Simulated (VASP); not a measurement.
# LaMg (Pmma) in VASP: single point with r2SCAN

Aim: the single point of LaMg with r2SCAN.

All numbers are computed with VASP 6.6.1; they aren't measurements. Logs are shortened: lines on timing, memory, paths and dates and some standing lists are left out, and cuts for length are marked.

### 1 The cell of the first run

The structure is orthorhombic, space group Pmma (No. 51). Conventional cell: a = 5.615 Å, b = 3.801 Å, c = 5.789 Å, α = 90.00°, β = 90.00°, γ = 90.00°. La (site symmetry mm2) has 8 Mg at 3.40 to 3.53 Å and 6 La at 3.69 to 4.40 Å within 4.5 Å. Within 4.6 Å of Mg (site symmetry mm2) lie 8 La at 3.40 to 3.53 Å and 6 Mg at 3.59 to 4.53 Å.

### 2 Single point, r2SCAN

POSCAR

```
LaMg
1.0
    5.6154700000      0.0000000000      0.0000000000
    0.0000000000      3.8014600000      0.0000000000
    0.0000000000      0.0000000000      5.7890100000
La Mg
2 2
Direct
    0.7500000000      0.0000000000      0.7931000000
    0.2500000000      0.0000000000      0.2069000000
    0.2500000000      0.5000000000      0.6932400000
    0.7500000000      0.5000000000      0.3067600000
```

INCAR.step1

```
ALGO = Normal
EDIFF = 1E-5
ENCUT = 660
GGA = PE
GGA_COMPAT = F
ISMEAR = 1
LASPH = T
LCHARG = F
LMAXMIX = 6
LREAL = F
LWAVE = T
NBANDS = 21
NELM = 200
PREC = Accurate
SIGMA = 0.05
```

INCAR.step2

```
ALGO = Normal
EDIFF = 1E-6
ENCUT = 660
GGA_COMPAT = F
ISIF = 2
ISMEAR = 1
ISTART = 1
LASPH = T
LCHARG = F
LMAXMIX = 6
LMIXTAU = T
LREAL = F
LWAVE = F
METAGGA = R2SCAN
NBANDS = 21
NELM = 200
PREC = Accurate
SIGMA = 0.05
```

KPOINTS

```
k-points
0
Gamma
  4 6 4
```

Potentials or basis: VASP PAW PBE potentials, release 64 (La, Mg).

Launch:

```console
$ cat potpaw_PBE.64/La/POTCAR potpaw_PBE.64/Mg/POTCAR > POTCAR
$ cp INCAR.step1 INCAR
$ mpirun -np 1 vasp_std > vasp.out
$ cp INCAR.step2 INCAR
$ mpirun -np 1 vasp_std > vasp.out
```

OUTCAR:

```text
EDIFF = 1E-6
   ENCUT = 660
   ISIF = 2
   ISMEAR = 1
   ISTART = 1
   LASPH = T
   LREAL = F
   METAGGA = R2SCAN
   NELM = 200
   PREC = Accurate

 ion  position               nearest neighbor table
   1  0.750  0.000  0.793-   4 3.40   4 3.40   3 3.44   3 3.44   3 3.44   3 3.44   4 3.53   4 3.53

   2  0.250  0.000  0.207-   3 3.40   3 3.40   4 3.44   4 3.44   4 3.44   4 3.44   3 3.53   3 3.53

   3  0.250  0.500  0.693-   2 3.40   2 3.40   1 3.44   1 3.44   1 3.44   1 3.44   2 3.53   2 3.53
                             4 3.59   4 3.59
   4  0.750  0.500  0.307-   1 3.40   1 3.40   2 3.44   2 3.44   2 3.44   2 3.44   1 3.53   1 3.53
                             3 3.59   3 3.59

  LATTYP: Found a simple orthorhombic cell.
 ALAT       =     3.8014600000
 B/A-ratio  =     1.4771877121
 C/A-ratio  =     1.5228385936

  Lattice vectors:

 A1 = (   0.0000000000,  -3.8014600000,   0.0000000000)
 A2 = (   5.6154700000,   0.0000000000,   0.0000000000)
 A3 = (   0.0000000000,   0.0000000000,   5.7890100000)

Analysis of symmetry for initial positions (statically):
=====================================================================
 Subroutine PRICEL returns:
 Original cell was already a primitive cell.

 Routine SETGRP: Setting up the symmetry group for a
 simple orthorhombic supercell.

 Subroutine GETGRP returns: Found  8 space group operations
 (whereof  4 operations were pure point group operations)
 out of a pool of  8 trial point group operations.

The static configuration has the point symmetry C_2h.
 The point group associated with its full space group is D_2h.

Analysis of symmetry for dynamics (positions and initial velocities):
=====================================================================
 Subroutine PRICEL returns:
 Original cell was already a primitive cell.

 Routine SETGRP: Setting up the symmetry group for a
 simple orthorhombic supercell.

 Subroutine GETGRP returns: Found  8 space group operations
 (whereof  4 operations were pure point group operations)
 out of a pool of  8 trial point group operations.

The dynamic configuration has the point symmetry C_2h.
 The point group associated with its full space group is D_2h.

 Subroutine INISYM returns: Found  8 space group operations
 (whereof  4 operations are pure point group operations),
 and found     1 'primitive' translations

----------------------------------------------------------------------------------------

                                     Primitive cell

  volume of cell :     123.5779

  direct lattice vectors                    reciprocal lattice vectors
     5.615470000  0.000000000  0.000000000     0.178079484  0.000000000  0.000000000
     0.000000000  3.801460000  0.000000000     0.000000000  0.263056826  0.000000000
     0.000000000  0.000000000  5.789010000     0.000000000  0.000000000  0.172741108

  length of vectors
     5.615470000  3.801460000  5.789010000     0.178079484  0.263056826  0.172741108

  position of ions in fractional coordinates (direct lattice)
     0.750000000  0.000000000  0.793100000
     0.250000000  0.000000000  0.206900000
     0.250000000  0.500000000  0.693240000
     0.750000000  0.500000000  0.306760000

  ion indices of the primitive-cell ions
   primitive index   ion index
                 1           1
                 2           2
                 3           3
                 4           4

----------------------------------------------------------------------------------------

 KPOINTS: k-points

Automatic generation of k-mesh.
 Grid dimensions read from file:
 generate k-points for:    4    6    4

 Generating k-lattice:

  Cartesian coordinates                     Fractional coordinates (reciprocal lattice)
     0.044519871  0.000000000  0.000000000     0.250000000  0.000000000  0.000000000
     0.000000000  0.043842804  0.000000000     0.000000000  0.166666667  0.000000000
     0.000000000  0.000000000  0.043185277     0.000000000  0.000000000  0.250000000

  Length of vectors
     0.044519871  0.043842804  0.043185277

  Shift w.r.t. Gamma in fractional coordinates (k-lattice)
     0.000000000  0.000000000  0.000000000

 Subroutine IBZKPT returns following result:
 ===========================================

 Found     36 irreducible k-points:

 Following reciprocal coordinates:
            Coordinates               Weight
  0.000000  0.000000  0.000000      1.000000
  0.250000  0.000000  0.000000      2.000000
  0.500000  0.000000  0.000000      1.000000
  0.000000  0.166667  0.000000      2.000000
  0.250000  0.166667  0.000000      4.000000
  0.500000  0.166667  0.000000      2.000000
[... 16 lines left out ...]
  0.250000  0.500000  0.250000      4.000000
  0.500000  0.500000  0.250000      2.000000
 [... further k-points ...]
   k-points           NKPTS =     36   k-points in BZ     NKDIM =     36   number of bands    NBANDS=     21
   number of dos      NEDOS =    301   number of ions     NIONS =      4
   total plane-waves  NPLWV =  76800
   dimension x,y,z NGX =    48 NGY =   32 NGZ =   50
   dimension x,y,z NGXF=    96 NGYF=   64 NGZF=  100
   ions per type =               2   2
   NGX,Y,Z   is equivalent  to a cutoff of  14.21, 13.99, 14.36 a.u.
   NGXF,Y,Z  is equivalent  to a cutoff of  28.42, 27.99, 28.72 a.u.
 SYSTEM =  unknown system
   PREC   = accura    normal or accurate (medium, high low for compatibility)
   ISTART =      1    job   : 0-new  1-cont  2-samecut
   ICHARG =      0    charge: 1-file 2-atom 10-const
   ISPIN  =      1    spin polarized calculation?
   LNONCOLLINEAR =      F non collinear calculations
   LSORBIT =      F    spin-orbit coupling
   LASPH  =      T    aspherical Exc in radial PAW
   ENCUT  =  660.0 eV  48.51 Ry    6.96 a.u.  11.76  7.96 12.13*2*pi/ulx,y,z
   NELM   =    200;   NELMIN=  2; NELMDL=  0     # of ELM steps
   EDIFF  = 0.1E-05   stopping-criterion for ELM
   LREAL  =      F    real-space projection
   EDIFFG = 0.1E-04   stopping-criterion for IOM
   NSW    =      0    number of steps for IOM
   IBRION =     -1    ionic relax: 0-MD 1-quasi-New 2-CG
   NFREE  =      0    steps in history (QN), initial steepest desc. (CG)
   ISIF   =      2    stress and relaxation
   ISYM   =      2    0-nonsym 1-usesym 2-fastsym
   POTIM  = 0.5000    time-step for ionic-motion
   TEBEG  =    0.0;   TEEND  =   0.0 temperature during run
   PSTRESS=    0.0 pullay stress
   NELECT =      26.0000    total number of electrons
   NUPDOWN=      -1.0000    fix difference up-down
   EMIN   =  10.00;   EMAX   =-10.00  energy-range for DOS
   EFERMI =   0.00;   METHOD = LEGACY
   ISMEAR =     1;   SIGMA  =   0.05  broadening in eV -4-tet -1-fermi 0-gaus
   EFERMI_NEDOS =   21; number of points for ismear=-14 and -15
   IALGO  =     38    algorithm
   IMIX   =      4    mixing-type and parameters
     AMIX     =   0.40;   BMIX     =  1.00
     AMIX_MAG =   1.60;   BMIX_MAG =  1.00
  volume/ion in A,a.u.               =      30.89       208.49
  Fermi-wavevector in a.u.,A,eV,Ry     =   0.973686  1.840000 12.899204  0.948065
  Thomas-Fermi vector in A             =   2.104086
   LORBIT       =      0    0 simple, 1 ext, 2 COOP (PROOUT), +10 PAW based schemes
   METAGGA = R2SCAN    functional components
   LHFCALC =     F    Hartree Fock is set to
   AEXX    =    0.0000 exact exchange contribution
   IVDW    =     0    specifies the selected vdW correction
   LEPSILON=     F    determine dielectric tensor
   LRPA    =     F    only Hartree local field effects (RPA)
 non-spin polarized calculation
 Methfessel and Paxton  Order N= 1 SIGMA  =   0.05
  energy-cutoff  :      660.00
  volume of cell :      123.58
 maximum number of plane-waves:      4804
 NGX is ok and might be reduce to    48
   NGX = 23   NGY = 15   NGZ = 25

 number of electron      25.9999999 magnetization

 Free energy of the ion-electron system (eV)
  ---------------------------------------------------
  ext. energy  EPLUGINS =         0.00000000
  ---------------------------------------------------
  free energy    TOTEN  =       -68.25103829 eV

  energy without entropy =      -68.25179899  energy(sigma->0) =      -68.25129186

 E-fermi :   5.6137     XC(G=0):  -9.6525

 val. band max:        5.5679461026   @ k =   0.0000   0.1667   0.0000
 cond. band min:       5.6186653380   @ k =   0.2500   0.1667   0.5000
 fundamental gap:      0.0507192354
 Fermi energy:         5.6136741161

 k-point     1 :       0.0000    0.0000    0.0000
  band No.  band energies     occupation
      1     -28.5829      2.00000
      2     -28.4907      2.00000
      3     -12.1189      2.00000
      4     -12.0424      2.00000
      5     -11.6346      2.00000
      6     -11.5984      2.00000
[... 13 lines left out ...]
     20       7.6128      0.00000
     21       7.6296      0.00000

 k-point     2 :       0.2500    0.0000    0.0000
  band No.  band energies     occupation
      1     -28.5693      2.00000
      2     -28.5041      2.00000
      3     -12.0984      2.00000
      4     -12.0328      2.00000
      5     -11.6512      2.00000
      6     -11.6387      2.00000
[... 13 lines left out ...]
     20       7.5850      0.00000
     21       7.6187      0.00000

 k-point     3 :       0.5000    0.0000    0.0000
  band No.  band energies     occupation
      1     -28.5366      2.00000
      2     -28.5366      2.00000
      3     -12.0490      2.00000
      4     -12.0490      2.00000
      5     -11.6748      2.00000
      6     -11.6748      2.00000
[... 13 lines left out ...]
     20       7.5666      0.00000
     21       7.5870      0.00000

 k-point     4 :       0.0000    0.1667    0.0000
  band No.  band energies     occupation
      1     -28.5680      2.00000
      2     -28.4766      2.00000
      3     -12.0934      2.00000
      4     -12.0170      2.00000
      5     -11.7018      2.00000
      6     -11.6168      2.00000
[... 13 lines left out ...]
     20       7.5667      0.00000
     21       7.5923      0.00000

 k-point     5 :       0.2500    0.1667    0.0000
  band No.  band energies     occupation
      1     -28.5546      2.00000
      2     -28.4900      2.00000
      3     -12.0728      2.00000
      4     -12.0081      2.00000
      5     -11.6847      2.00000
      6     -11.6333      2.00000
[... 13 lines left out ...]
     20       7.5404      0.00000
     21       7.5611      0.00000

 k-point     6 :       0.5000    0.1667    0.0000
  band No.  band energies     occupation
      1     -28.5222      2.00000
      2     -28.5222      2.00000
      3     -12.0244      2.00000
      4     -12.0244      2.00000
      5     -11.6599      2.00000
      6     -11.6599      2.00000
[... 13 lines left out ...]
     20       7.3073      0.00000
     21       7.6803      0.00000

 k-point     7 :       0.0000    0.3333    0.0000
  band No.  band energies     occupation
      1     -28.5381      2.00000
      2     -28.4483      2.00000
      3     -12.0558      2.00000
      4     -12.0417      2.00000
      5     -11.9655      2.00000
      6     -11.8963      2.00000
[... 13 lines left out ...]
     20       7.5621      0.00000
     21       7.6068      0.00000
[... 291 lines left out ...]
      1     -28.5215      2.00000
      2     -28.4647      2.00000
      3     -12.0545      2.00000
      4     -12.0216      2.00000
      5     -11.9421      2.00000
      6     -11.9272      2.00000
[... 13 lines left out ...]
     20       7.4690      0.00000
     21       7.4863      0.00000

 k-point    21 :       0.5000    0.3333    0.2500
  band No.  band energies     occupation
      1     -28.4930      2.00000
      2     -28.4930      2.00000
      3     -12.0333      2.00000
      4     -12.0333      2.00000
      5     -11.9724      2.00000
      6     -11.9724      2.00000
[... 13 lines left out ...]
     20       7.4402      0.00000
     21       7.5603      0.00000

 k-point    22 :       0.0000    0.5000    0.2500
  band No.  band energies     occupation
      1     -28.5184      2.00000
      2     -28.4386      2.00000
      3     -12.2066      2.00000
      4     -12.0625      2.00000
      5     -11.9880      2.00000
      6     -11.9040      2.00000
[... 13 lines left out ...]
     20       7.5449      0.00000
     21       7.5939      0.00000

 k-point    23 :       0.2500    0.5000    0.2500
  band No.  band energies     occupation
      1     -28.5066      2.00000
      2     -28.4503      2.00000
      3     -12.1841      2.00000
      4     -12.0821      2.00000
      5     -12.0264      2.00000
      6     -11.9173      2.00000
[... 13 lines left out ...]
     20       7.5193      0.00000
     21       7.6135      0.00000

 k-point    24 :       0.5000    0.5000    0.2500
  band No.  band energies     occupation
      1     -28.4784      2.00000
      2     -28.4784      2.00000
      3     -12.1317      2.00000
      4     -12.1317      2.00000
      5     -12.0046      2.00000
      6     -12.0046      2.00000
[... 13 lines left out ...]
     20       7.4726      0.00000
     21       7.6161      0.00000

 [... further k-points ...]

------------------------ aborting loop because EDIFF is reached ----------------------------------------

  FORCE on cell =-STRESS in cart. coord.  units (eV):
  Direction    XX          YY          ZZ          XY          YZ          ZX
  --------------------------------------------------------------------------------------
  -------------------------------------------------------------------------------------
  Total        0.0806756      0.4271283      0.2852981      0.0000000      0.0000000     -0.0000000
  in kB        1.0459528      5.5376835      3.6988659      0.0000000      0.0000000     -0.0000000
  external PRESSURE =       3.4275007 kB  Pullay stress =       0.0000000 kB

 VOLUME and BASIS-vectors are now :
 -----------------------------------------------------------------------------
  energy-cutoff  :      660.00
  volume of cell :      123.58
      direct lattice vectors                 reciprocal lattice vectors
     5.615470000  0.000000000  0.000000000     0.178079484  0.000000000  0.000000000
     0.000000000  3.801460000  0.000000000     0.000000000  0.263056826  0.000000000
     0.000000000  0.000000000  5.789010000     0.000000000  0.000000000  0.172741108

 POSITION                                       TOTAL-FORCE (eV/Angst)
 -----------------------------------------------------------------------------------
      4.21160      0.00000      4.59126        -0.000000     -0.000000     -0.056216
      1.40387      0.00000      1.19775        -0.000000     -0.000000      0.056216
      1.40387      1.90073      4.01317        -0.000000     -0.000000      0.032572
      4.21160      1.90073      1.77584         0.000000      0.000000     -0.032572
 -----------------------------------------------------------------------------------
    total drift:                                0.000000     -0.000000      0.000000

  FREE ENERGIE OF THE ION-ELECTRON SYSTEM (eV)
  ---------------------------------------------------
  free  energy   TOTEN  =       -68.2510382946 eV

  energy  without entropy=      -68.2517989946  energy(sigma->0) =      -68.25129186
```

Run time: 8.4 min. Hardware: 1 thread of Intel Xeon Platinum 8259CL at 2.50GHz (Skylake/Cascade Lake), shared host; peak memory 0.39 GiB.

What came out:

```
Free energy            : -68.2510 eV
Pressure               : 0.3 GPa
Largest force          : 0.056 eV/Å
Band gap on the k mesh : zero (bands 13 and 14 overlap by 1.46 eV)
```

Forces in eV/Å, atoms in the order of the input:
```
La   0.000  0.000 -0.056
La   0.000  0.000  0.056
Mg   0.000  0.000  0.033
Mg   0.000  0.000 -0.033
```

Levels at points of the mesh, in eV from the Fermi level:
```
           k point  band 11  band 12  band 13  band 14  band 15  band 16
(0.00, 0.00, 0.00)    -0.75    -0.62    -0.16     0.33     0.73     1.86
(0.50, 0.00, 0.00)    -0.81    -0.81     0.19     0.19     0.83     0.83
(0.00, 0.50, 0.00)    -1.72    -1.53    -1.48     0.09     0.43     1.06
(0.50, 0.50, 0.00)    -1.01    -1.01    -0.94    -0.94     1.21     1.21
(0.00, 0.00, 0.50)    -0.94    -0.65    -0.37     0.51     0.53     1.22
(0.50, 0.00, 0.50)    -1.99    -1.99     0.29     0.29     0.94     0.94
(0.00, 0.50, 0.50)    -1.12    -1.03    -0.82    -0.54     0.88     1.46
(0.50, 0.50, 0.50)    -0.31    -0.31     0.43     0.43     0.78     0.78
```

Caveat: the PAW data sets were made with another functional, which shifts forces and pressure a little; spin-orbit coupling is left out, which moves the levels of the heavy elements.

The gap in the log of VASP goes by the Fermi energy; the results here count the filled bands.